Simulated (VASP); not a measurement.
# HfNi (Cmcm) in VASP: further runs

The runs below take HfNi through single point, relaxation of cell and atoms, with PBE.

All numbers are computed with VASP 6.6.1; they aren't measurements. Logs are shortened: lines on timing, memory, paths and dates and some standing lists are left out, and cuts for length are marked.

## Step 1: The crystal as given

Symmetry: Cmcm, No. 63, orthorhombic system. The conventional cell has a = 3.202 Å, b = 9.834 Å, c = 4.035 Å, α = 90.00°, β = 90.00°, γ = 90.00°. Around Hf (site symmetry m2m) lie 7 Ni at 2.63 to 2.72 Å. Ni (site symmetry m2m) has 2 Ni at 2.61 Å and 7 Hf at 2.63 to 2.72 Å as nearest neighbours.

The cell comes from a database or a generator and needn't be the stable form of this composition.

## Step 2: Single point, PBE

Contents of INCAR:

```
ALGO = Fast
EDIFF = 1E-7
ENCUT = 520
GGA = PE
ISIF = 2
ISMEAR = 0
LASPH = T
LCHARG = F
LREAL = F
LWAVE = F
NBANDS = 28
NELM = 100
PREC = Accurate
SIGMA = 0.1
```

Contents of KPOINTS:

```
k-points
0
Gamma
  6 6 4
```

Contents of POSCAR:

```
HfNi
1.0
    1.6009300900     -4.9169402100      0.0000000000
    1.6009300900      4.9169402100      0.0000000000
    0.0000000000      0.0000000000      4.0348935100
Hf Ni
2 2
Direct
    0.8610144300      0.1389856000      0.7500000000
    0.1389856000      0.8610144300      0.2500000000
    0.5842545000      0.4157455000      0.7500000000
    0.4157455000      0.5842545000      0.2500000000
```

Potentials or basis: VASP PAW PBE potentials, release 64 (Hf_pv, Ni).

On the command line:

```bash
> cat potpaw_PBE.64/Hf_pv/POTCAR potpaw_PBE.64/Ni/POTCAR > POTCAR
> mpirun -np 1 vasp_std > vasp.out
```

OUTCAR:

```text
EDIFF = 1E-7
   ENCUT = 520
   GGA = PE
   ISIF = 2
   ISMEAR = 0
   LASPH = T
   LREAL = F
   NELM = 100
   PREC = Accurate

 ion  position               nearest neighbor table
   1  0.861  0.139  0.750-   4 2.63   4 2.63   4 2.63   4 2.63   3 2.72   3 2.72   3 2.72   2 3.38
                             2 3.38   2 3.38   2 3.38   2 3.40   2 3.40
   2  0.139  0.861  0.250-   3 2.63   3 2.63   3 2.63   3 2.63   4 2.72   4 2.72   4 2.72   1 3.38
                             1 3.38   1 3.38   1 3.38   1 3.40   1 3.40
   3  0.584  0.416  0.750-   4 2.61   4 2.61   2 2.63   2 2.63   2 2.63   2 2.63   1 2.72   1 2.72
                             1 2.72
   4  0.416  0.584  0.250-   3 2.61   3 2.61   1 2.63   1 2.63   1 2.63   1 2.63   2 2.72   2 2.72
                             2 2.72

  LATTYP: Found a base centered orthorhombic cell.
 ALAT       =     3.2018601800
 B/A-ratio  =     3.0713022640
 C/A-ratio  =     1.2601716762

  Lattice vectors:

 A1 = (   1.6009300900,  -4.9169402100,   0.0000000000)
 A2 = (   1.6009300900,   4.9169402100,   0.0000000000)
 A3 = (   0.0000000000,   0.0000000000,   4.0348935100)

Analysis of symmetry for initial positions (statically):
=====================================================================
 Subroutine PRICEL returns:
 Original cell was already a primitive cell.

 Routine SETGRP: Setting up the symmetry group for a
 base centered orthorhombic supercell.

 Subroutine GETGRP returns: Found  8 space group operations
 (whereof  4 operations were pure point group operations)
 out of a pool of  8 trial point group operations.

The static configuration has the point symmetry C_2h.
 The point group associated with its full space group is D_2h.

Analysis of symmetry for dynamics (positions and initial velocities):
=====================================================================
 Subroutine PRICEL returns:
 Original cell was already a primitive cell.

 Routine SETGRP: Setting up the symmetry group for a
 base centered orthorhombic supercell.

 Subroutine GETGRP returns: Found  8 space group operations
 (whereof  4 operations were pure point group operations)
 out of a pool of  8 trial point group operations.

The dynamic configuration has the point symmetry C_2h.
 The point group associated with its full space group is D_2h.

 Subroutine INISYM returns: Found  8 space group operations
 (whereof  4 operations are pure point group operations),
 and found     1 'primitive' translations

----------------------------------------------------------------------------------------

                                     Primitive cell

  volume of cell :      63.5228

  direct lattice vectors                    reciprocal lattice vectors
     1.600930090 -4.916940210  0.000000000     0.312318447 -0.101689258  0.000000000
     1.600930090  4.916940210  0.000000000     0.312318447  0.101689258  0.000000000
     0.000000000  0.000000000  4.034893510     0.000000000  0.000000000  0.247838015

  length of vectors
     5.171003595  5.171003595  4.034893510     0.328456264  0.328456264  0.247838015

  position of ions in fractional coordinates (direct lattice)
     0.861014430  0.138985600  0.750000000
     0.138985600  0.861014430  0.250000000
     0.584254500  0.415745500  0.750000000
     0.415745500  0.584254500  0.250000000

  ion indices of the primitive-cell ions
   primitive index   ion index
                 1           1
                 2           2
                 3           3
                 4           4

----------------------------------------------------------------------------------------

 KPOINTS: k-points

Automatic generation of k-mesh.
 Grid dimensions read from file:
 generate k-points for:    6    6    4

 Generating k-lattice:

  Cartesian coordinates                     Fractional coordinates (reciprocal lattice)
     0.052053075 -0.016948210  0.000000000     0.166666667  0.000000000  0.000000000
     0.052053075  0.016948210  0.000000000     0.000000000  0.166666667  0.000000000
     0.000000000  0.000000000  0.061959504     0.000000000  0.000000000  0.250000000

  Length of vectors
     0.054742711  0.054742711  0.061959504

  Shift w.r.t. Gamma in fractional coordinates (k-lattice)
     0.000000000  0.000000000  0.000000000

 Subroutine IBZKPT returns following result:
 ===========================================

 Found     39 irreducible k-points:

 Following reciprocal coordinates:
            Coordinates               Weight
  0.000000  0.000000  0.000000      1.000000
  0.166667 -0.000000  0.000000      4.000000
  0.333333 -0.000000  0.000000      4.000000
  0.500000 -0.000000  0.000000      2.000000
  0.166667  0.166667  0.000000      2.000000
  0.333333  0.166667  0.000000      4.000000
[... 16 lines left out ...]
  0.333333  0.333333  0.250000      4.000000
  0.500000  0.333333  0.250000      8.000000
 [... further k-points ...]
   k-points           NKPTS =     39   k-points in BZ     NKDIM =     39   number of bands    NBANDS=     28
   number of dos      NEDOS =    301   number of ions     NIONS =      4
   total plane-waves  NPLWV =  48000
   dimension x,y,z NGX =    40 NGY =   40 NGZ =   30
   dimension x,y,z NGXF=    80 NGYF=   80 NGZF=   60
   ions per type =               2   2
   NGX,Y,Z   is equivalent  to a cutoff of  12.86, 12.86, 12.36 a.u.
   NGXF,Y,Z  is equivalent  to a cutoff of  25.72, 25.72, 24.72 a.u.
 SYSTEM =  unknown system
   PREC   = accura    normal or accurate (medium, high low for compatibility)
   ISTART =      0    job   : 0-new  1-cont  2-samecut
   ICHARG =      2    charge: 1-file 2-atom 10-const
   ISPIN  =      1    spin polarized calculation?
   LNONCOLLINEAR =      F non collinear calculations
   LSORBIT =      F    spin-orbit coupling
   LASPH  =      T    aspherical Exc in radial PAW
   ENCUT  =  520.0 eV  38.22 Ry    6.18 a.u.   9.61  9.61  7.50*2*pi/ulx,y,z
   NELM   =    100;   NELMIN=  2; NELMDL= -5     # of ELM steps
   EDIFF  = 0.1E-06   stopping-criterion for ELM
   LREAL  =      F    real-space projection
   EDIFFG = 0.1E-05   stopping-criterion for IOM
   NSW    =      0    number of steps for IOM
   IBRION =     -1    ionic relax: 0-MD 1-quasi-New 2-CG
   NFREE  =      0    steps in history (QN), initial steepest desc. (CG)
   ISIF   =      2    stress and relaxation
   ISYM   =      2    0-nonsym 1-usesym 2-fastsym
   POTIM  = 0.5000    time-step for ionic-motion
   TEBEG  =    0.0;   TEEND  =   0.0 temperature during run
   PSTRESS=    0.0 pullay stress
   NELECT =      40.0000    total number of electrons
   NUPDOWN=      -1.0000    fix difference up-down
   EMIN   =  10.00;   EMAX   =-10.00  energy-range for DOS
   EFERMI =   0.00;   METHOD = LEGACY
   ISMEAR =     0;   SIGMA  =   0.10  broadening in eV -4-tet -1-fermi 0-gaus
   EFERMI_NEDOS =   21; number of points for ismear=-14 and -15
   IALGO  =     68    algorithm
   IMIX   =      4    mixing-type and parameters
     AMIX     =   0.40;   BMIX     =  1.00
     AMIX_MAG =   1.60;   BMIX_MAG =  1.00
  volume/ion in A,a.u.               =      15.88       107.17
  Fermi-wavevector in a.u.,A,eV,Ry     =   1.403196  2.651656 26.789318  1.968959
  Thomas-Fermi vector in A             =   2.525882
   LORBIT       =      0    0 simple, 1 ext, 2 COOP (PROOUT), +10 PAW based schemes
   GGA     = PE    functional components
   LHFCALC =     F    Hartree Fock is set to
   AEXX    =    0.0000 exact exchange contribution
   IVDW    =     0    specifies the selected vdW correction
   LEPSILON=     F    determine dielectric tensor
   LRPA    =     F    only Hartree local field effects (RPA)
 non-spin polarized calculation
 RMM-DIIS sequential band-by-band and
 Gauss-broadening in eV      SIGMA  =   0.10
  energy-cutoff  :      520.00
  volume of cell :       63.52
 maximum number of plane-waves:      1730
 NGX is ok and might be reduce to    40
   NGX = 19   NGY = 19   NGZ = 15

 number of electron      40.0000003 magnetization

 Free energy of the ion-electron system (eV)
  ---------------------------------------------------
  ext. energy  EPLUGINS =         0.00000000
  ---------------------------------------------------
  free energy    TOTEN  =       -32.87025001 eV

  energy without entropy =      -32.85897950  energy(sigma->0) =      -32.86461476

 E-fermi :   6.8164     XC(G=0): -12.1470

 val. band max:        6.7884573668   @ k =  -0.3333   0.1667   0.2500
 cond. band min:       6.8393375309   @ k =   0.1667   0.1667   0.0000
 fundamental gap:      0.0508801642
 Fermi energy:         6.8163920856

 k-point     1 :       0.0000    0.0000    0.0000
  band No.  band energies     occupation
      1     -23.8921      2.00000
      2     -23.8654      2.00000
      3     -23.6665      2.00000
      4     -23.6083      2.00000
      5     -23.5860      2.00000
      6     -23.5572      2.00000
[... 20 lines left out ...]
     27      11.1342      0.00000
     28      11.6550      0.00000

 k-point     2 :       0.1667   -0.0000    0.0000
  band No.  band energies     occupation
      1     -23.8715      2.00000
      2     -23.8452      2.00000
      3     -23.7187      2.00000
      4     -23.6696      2.00000
      5     -23.6590      2.00000
      6     -23.5797      2.00000
[... 20 lines left out ...]
     27      10.8744      0.00000
     28      12.1943      0.00000

 k-point     3 :       0.3333   -0.0000    0.0000
  band No.  band energies     occupation
      1     -23.9158      2.00000
      2     -23.9083      2.00000
      3     -23.7976      2.00000
      4     -23.7665      2.00000
      5     -23.6828      2.00000
      6     -23.5970      2.00000
[... 20 lines left out ...]
     27      11.4418      0.00000
     28      11.7427      0.00000

 k-point     4 :       0.5000   -0.0000    0.0000
  band No.  band energies     occupation
      1     -24.0136      2.00000
      2     -23.9918      2.00000
      3     -23.7643      2.00000
      4     -23.7414      2.00000
      5     -23.6989      2.00000
      6     -23.6147      2.00000
[... 578 lines left out ...]
     27      11.2146      0.00000
     28      12.0025      0.00000

 k-point    23 :       0.3333    0.3333    0.2500
  band No.  band energies     occupation
      1     -23.9194      2.00000
      2     -23.9023      2.00000
      3     -23.8204      2.00000
      4     -23.7645      2.00000
      5     -23.6491      2.00000
      6     -23.6390      2.00000
[... 20 lines left out ...]
     27      11.1019      0.00000
     28      11.5619      0.00000

 k-point    24 :       0.5000    0.3333    0.2500
  band No.  band energies     occupation
      1     -23.8829      2.00000
      2     -23.8431      2.00000
      3     -23.7327      2.00000
      4     -23.6624      2.00000
      5     -23.6484      2.00000
      6     -23.6210      2.00000
[... 20 lines left out ...]
     27      10.7574      0.00000
     28      11.2857      0.00000

 [... further k-points ...]

------------------------ aborting loop because EDIFF is reached ----------------------------------------

  FORCE on cell =-STRESS in cart. coord.  units (eV):
  Direction    XX          YY          ZZ          XY          YZ          ZX
  --------------------------------------------------------------------------------------
  -------------------------------------------------------------------------------------
  Total        1.8175967      1.1373841      1.7869557      0.0000000      0.0000000      0.0000000
  in kB       45.8436034     28.6872148     45.0707725      0.0000000      0.0000000      0.0000000
  external PRESSURE =      39.8671969 kB  Pullay stress =       0.0000000 kB

 VOLUME and BASIS-vectors are now :
 -----------------------------------------------------------------------------
  energy-cutoff  :      520.00
  volume of cell :       63.52
      direct lattice vectors                 reciprocal lattice vectors
     1.600930090 -4.916940210  0.000000000     0.312318447 -0.101689258  0.000000000
     1.600930090  4.916940210  0.000000000     0.312318447  0.101689258  0.000000000
     0.000000000  0.000000000  4.034893510     0.000000000  0.000000000  0.247838015

 POSITION                                       TOTAL-FORCE (eV/Angst)
 -----------------------------------------------------------------------------------
      1.60093     -3.55017      3.02617         0.000000      0.161085      0.000000
      1.60093      3.55017      1.00872         0.000000     -0.161085      0.000000
      1.60093     -0.82855      3.02617         0.000000      0.007862      0.000000
      1.60093      0.82855      1.00872         0.000000     -0.007862      0.000000
 -----------------------------------------------------------------------------------
    total drift:                               -0.000005     -0.000006      0.000000

  FREE ENERGIE OF THE ION-ELECTRON SYSTEM (eV)
  ---------------------------------------------------
  free  energy   TOTEN  =       -32.8702500133 eV

  energy  without entropy=      -32.8589795039  energy(sigma->0) =      -32.86461476
```

Run time: 72 s. Hardware: 1 thread of Intel Xeon 6975P-C (Granite Rapids), shared host; peak memory 0.24 GiB.

What came out:

- Free energy: -32.8703 eV
- Pressure: 4.0 GPa
- Largest force: 0.161 eV/Å
- Band gap on the k mesh: none (metal or under the smearing width)

Forces on the atoms (eV/Å):
```
Hf   0.000  0.161  0.000
Hf   0.000 -0.161  0.000
Ni   0.000  0.008  0.000
Ni   0.000 -0.008  0.000
```

Stress tensor (GPa, compression positive):
```
4.58 0.00 0.00
0.00 2.87 0.00
0.00 0.00 4.51
```

Caveat: the k mesh is coarse (spacing up to 0.39 Å⁻¹), so the values aren't converged. Spin-orbit coupling is left out, which matters for the levels of Hf.

## Step 3: Single point, PBE

This run uses another cell than the first one, of 16.36 Å³/atom, 1.030 times its volume.

Contents of INCAR:

```
ALGO = Normal
EDIFF = 1E-6
ENCUT = 520
GGA = PE
ISIF = 2
ISMEAR = 0
LASPH = True
LCHARG = False
LREAL = False
LWAVE = False
NBANDS = 28
NELM = 100
PREC = Accurate
SIGMA = 0.1
```

KPOINTS is that of step 2.

Contents of POSCAR:

```
HfNi
1.0
    1.6331523506     -4.9135633165      0.0000000000
    1.6331523506      4.9135633165      0.0000000000
    0.0000000000      0.0000000000      4.0784587925
Hf Ni
2 2
Direct
    0.8601573143      0.1398426857      0.7500000000
    0.1398426857      0.8601573143      0.2500000000
    0.5838539406      0.4161460594      0.7500000000
    0.4161460594      0.5838539406      0.2500000000
```

Potentials or basis: VASP PAW PBE potentials, release 64 (Hf_pv, Ni).

On the command line:

```bash
> cat potpaw_PBE.64/Hf_pv/POTCAR potpaw_PBE.64/Ni/POTCAR > POTCAR
> mpirun -np 1 vasp_std > vasp.out
```

OUTCAR:

```text
EDIFF = 1E-6
   ENCUT = 520
   GGA = PE
   ISIF = 2
   ISMEAR = 0
   LASPH = True
   LREAL = False
   NELM = 100
   PREC = Accurate

 ion  position               nearest neighbor table
   1  0.860  0.140  0.750-   4 2.67   4 2.67   4 2.67   4 2.67   3 2.72   3 2.74   3 2.74   2 3.39
                             2 3.39   2 3.39   2 3.39   2 3.42   2 3.42
   2  0.140  0.860  0.250-   3 2.67   3 2.67   3 2.67   3 2.67   4 2.72   4 2.74   4 2.74   1 3.39
                             1 3.39   1 3.39   1 3.39   1 3.42   1 3.42
[... 955 lines left out ...]
  --------------------------------------------------------------------------------------
  -------------------------------------------------------------------------------------
  Total       -0.3099576     -0.3926310     -0.3668220      0.0000000      0.0000000      0.0000000
  in kB       -7.5868856     -9.6104964     -8.9787645      0.0000000      0.0000000      0.0000000
  external PRESSURE =      -8.7253822 kB  Pullay stress =       0.0000000 kB

 VOLUME and BASIS-vectors are now :
 -----------------------------------------------------------------------------
  energy-cutoff  :      520.00
  volume of cell :       65.46
      direct lattice vectors                 reciprocal lattice vectors
     1.633152351 -4.913563317  0.000000000     0.306156373 -0.101759145  0.000000000
     1.633152351  4.913563317  0.000000000     0.306156373  0.101759145  0.000000000
     0.000000000  0.000000000  4.078458793     0.000000000  0.000000000  0.245190659

 POSITION                                       TOTAL-FORCE (eV/Angst)
 -----------------------------------------------------------------------------------
      1.63315     -3.53931      3.05884         0.000000     -0.001119      0.000000
      1.63315      3.53931      1.01961         0.000000      0.001119     -0.000000
      1.63315     -0.82404      3.05884         0.000000      0.010752     -0.000000
      1.63315      0.82404      1.01961         0.000000     -0.010752      0.000000
 -----------------------------------------------------------------------------------
    total drift:                                0.000000      0.000000      0.000000

  FREE ENERGIE OF THE ION-ELECTRON SYSTEM (eV)
  ---------------------------------------------------
  free  energy   TOTEN  =       -32.8933210058 eV

  energy  without entropy=      -32.8812792864  energy(sigma->0) =      -32.88730015
```

OSZICAR:

```text
N       E                     dE             d eps       ncg     rms          rms(c)
DAV:   1     0.269649521872E+03    0.26965E+03   -0.19956E+04  2184   0.164E+03
DAV:   2    -0.159986469083E+02   -0.28565E+03   -0.27682E+03  2200   0.392E+02
DAV:   3    -0.352404624573E+02   -0.19242E+02   -0.18446E+02  2528   0.100E+02
[... 15 lines left out ...]
DAV:  19    -0.328933430166E+02    0.78545E-03   -0.24710E-03  2936   0.527E-01    0.215E-01
DAV:  20    -0.328933292680E+02    0.13749E-04   -0.20026E-04  2488   0.846E-02    0.152E-01
DAV:  21    -0.328933225517E+02    0.67163E-05   -0.23563E-05  2484   0.287E-02    0.907E-02
DAV:  22    -0.328933213007E+02    0.12510E-05   -0.75300E-06  2868   0.166E-02    0.246E-02
DAV:  23    -0.328933210058E+02    0.29487E-06   -0.22303E-06  1292   0.163E-02
   1 F= -.32893321E+02 E0= -.32887300E+02  d E =-.120417E-01
```

stdout:

```text
POSCAR found type information on POSCAR HfNi
 POSCAR found :  2 types and       4 ions
 scaLAPACK will be used
 LDA part: xc-table for (Slater+PW92), standard interpolation
 POSCAR, INCAR and KPOINTS ok, starting setup
 FFT: planning ... GRIDC
 FFT: planning ... GRID_SOFT
 FFT: planning ... GRID
 WAVECAR not read
 entering main loop
```

Run time: 58 s. Hardware: 1 thread of Intel Xeon 6975P-C (Granite Rapids), shared host; peak memory 0.24 GiB.

Results:

```
Free energy            : -32.8933 eV
Pressure               : -0.9 GPa
Largest force          : 0.011 eV/Å
Band gap on the k mesh : none (metal or under the smearing width)
```

Forces in eV/Å, atoms in the order of the input:
```
Hf   0.000 -0.001  0.000
Hf   0.000  0.001  0.000
Ni   0.000  0.011  0.000
Ni   0.000 -0.011  0.000
```

Levels at points of the mesh, in eV from the Fermi level:
```csv
k point,band 16,band 17,band 18,band 19,band 20,band 21,band 22,band 23,band 24,band 25
"(0.00, 0.00, 0.00)",-1.84,-1.75,-1.58,-0.30,0.51,0.78,1.34,2.19,2.64,2.73
"(0.50, 0.00, 0.00)",-1.82,-1.47,-1.35,-1.20,-0.93,0.14,0.20,1.05,2.24,2.82
"(0.50, 0.50, 0.00)",-1.97,-1.82,-1.77,-0.50,0.43,0.47,1.51,1.56,2.71,2.94
"(0.00, 0.00, 0.50)",-1.89,-1.74,-1.74,-0.58,-0.58,0.61,0.61,1.37,1.37,2.53
"(0.50, 0.00, 0.50)",-1.78,-1.37,-1.37,-0.45,-0.45,0.17,0.17,0.73,0.73,3.96
"(0.50, 0.50, 0.50)",-2.42,-1.81,-1.81,-1.17,-1.17,1.10,1.10,2.36,2.36,2.62
```

Caveat: the k mesh is coarse (spacing up to 0.39 Å⁻¹), so the values aren't converged.

(Continued in part 2 of 2.)
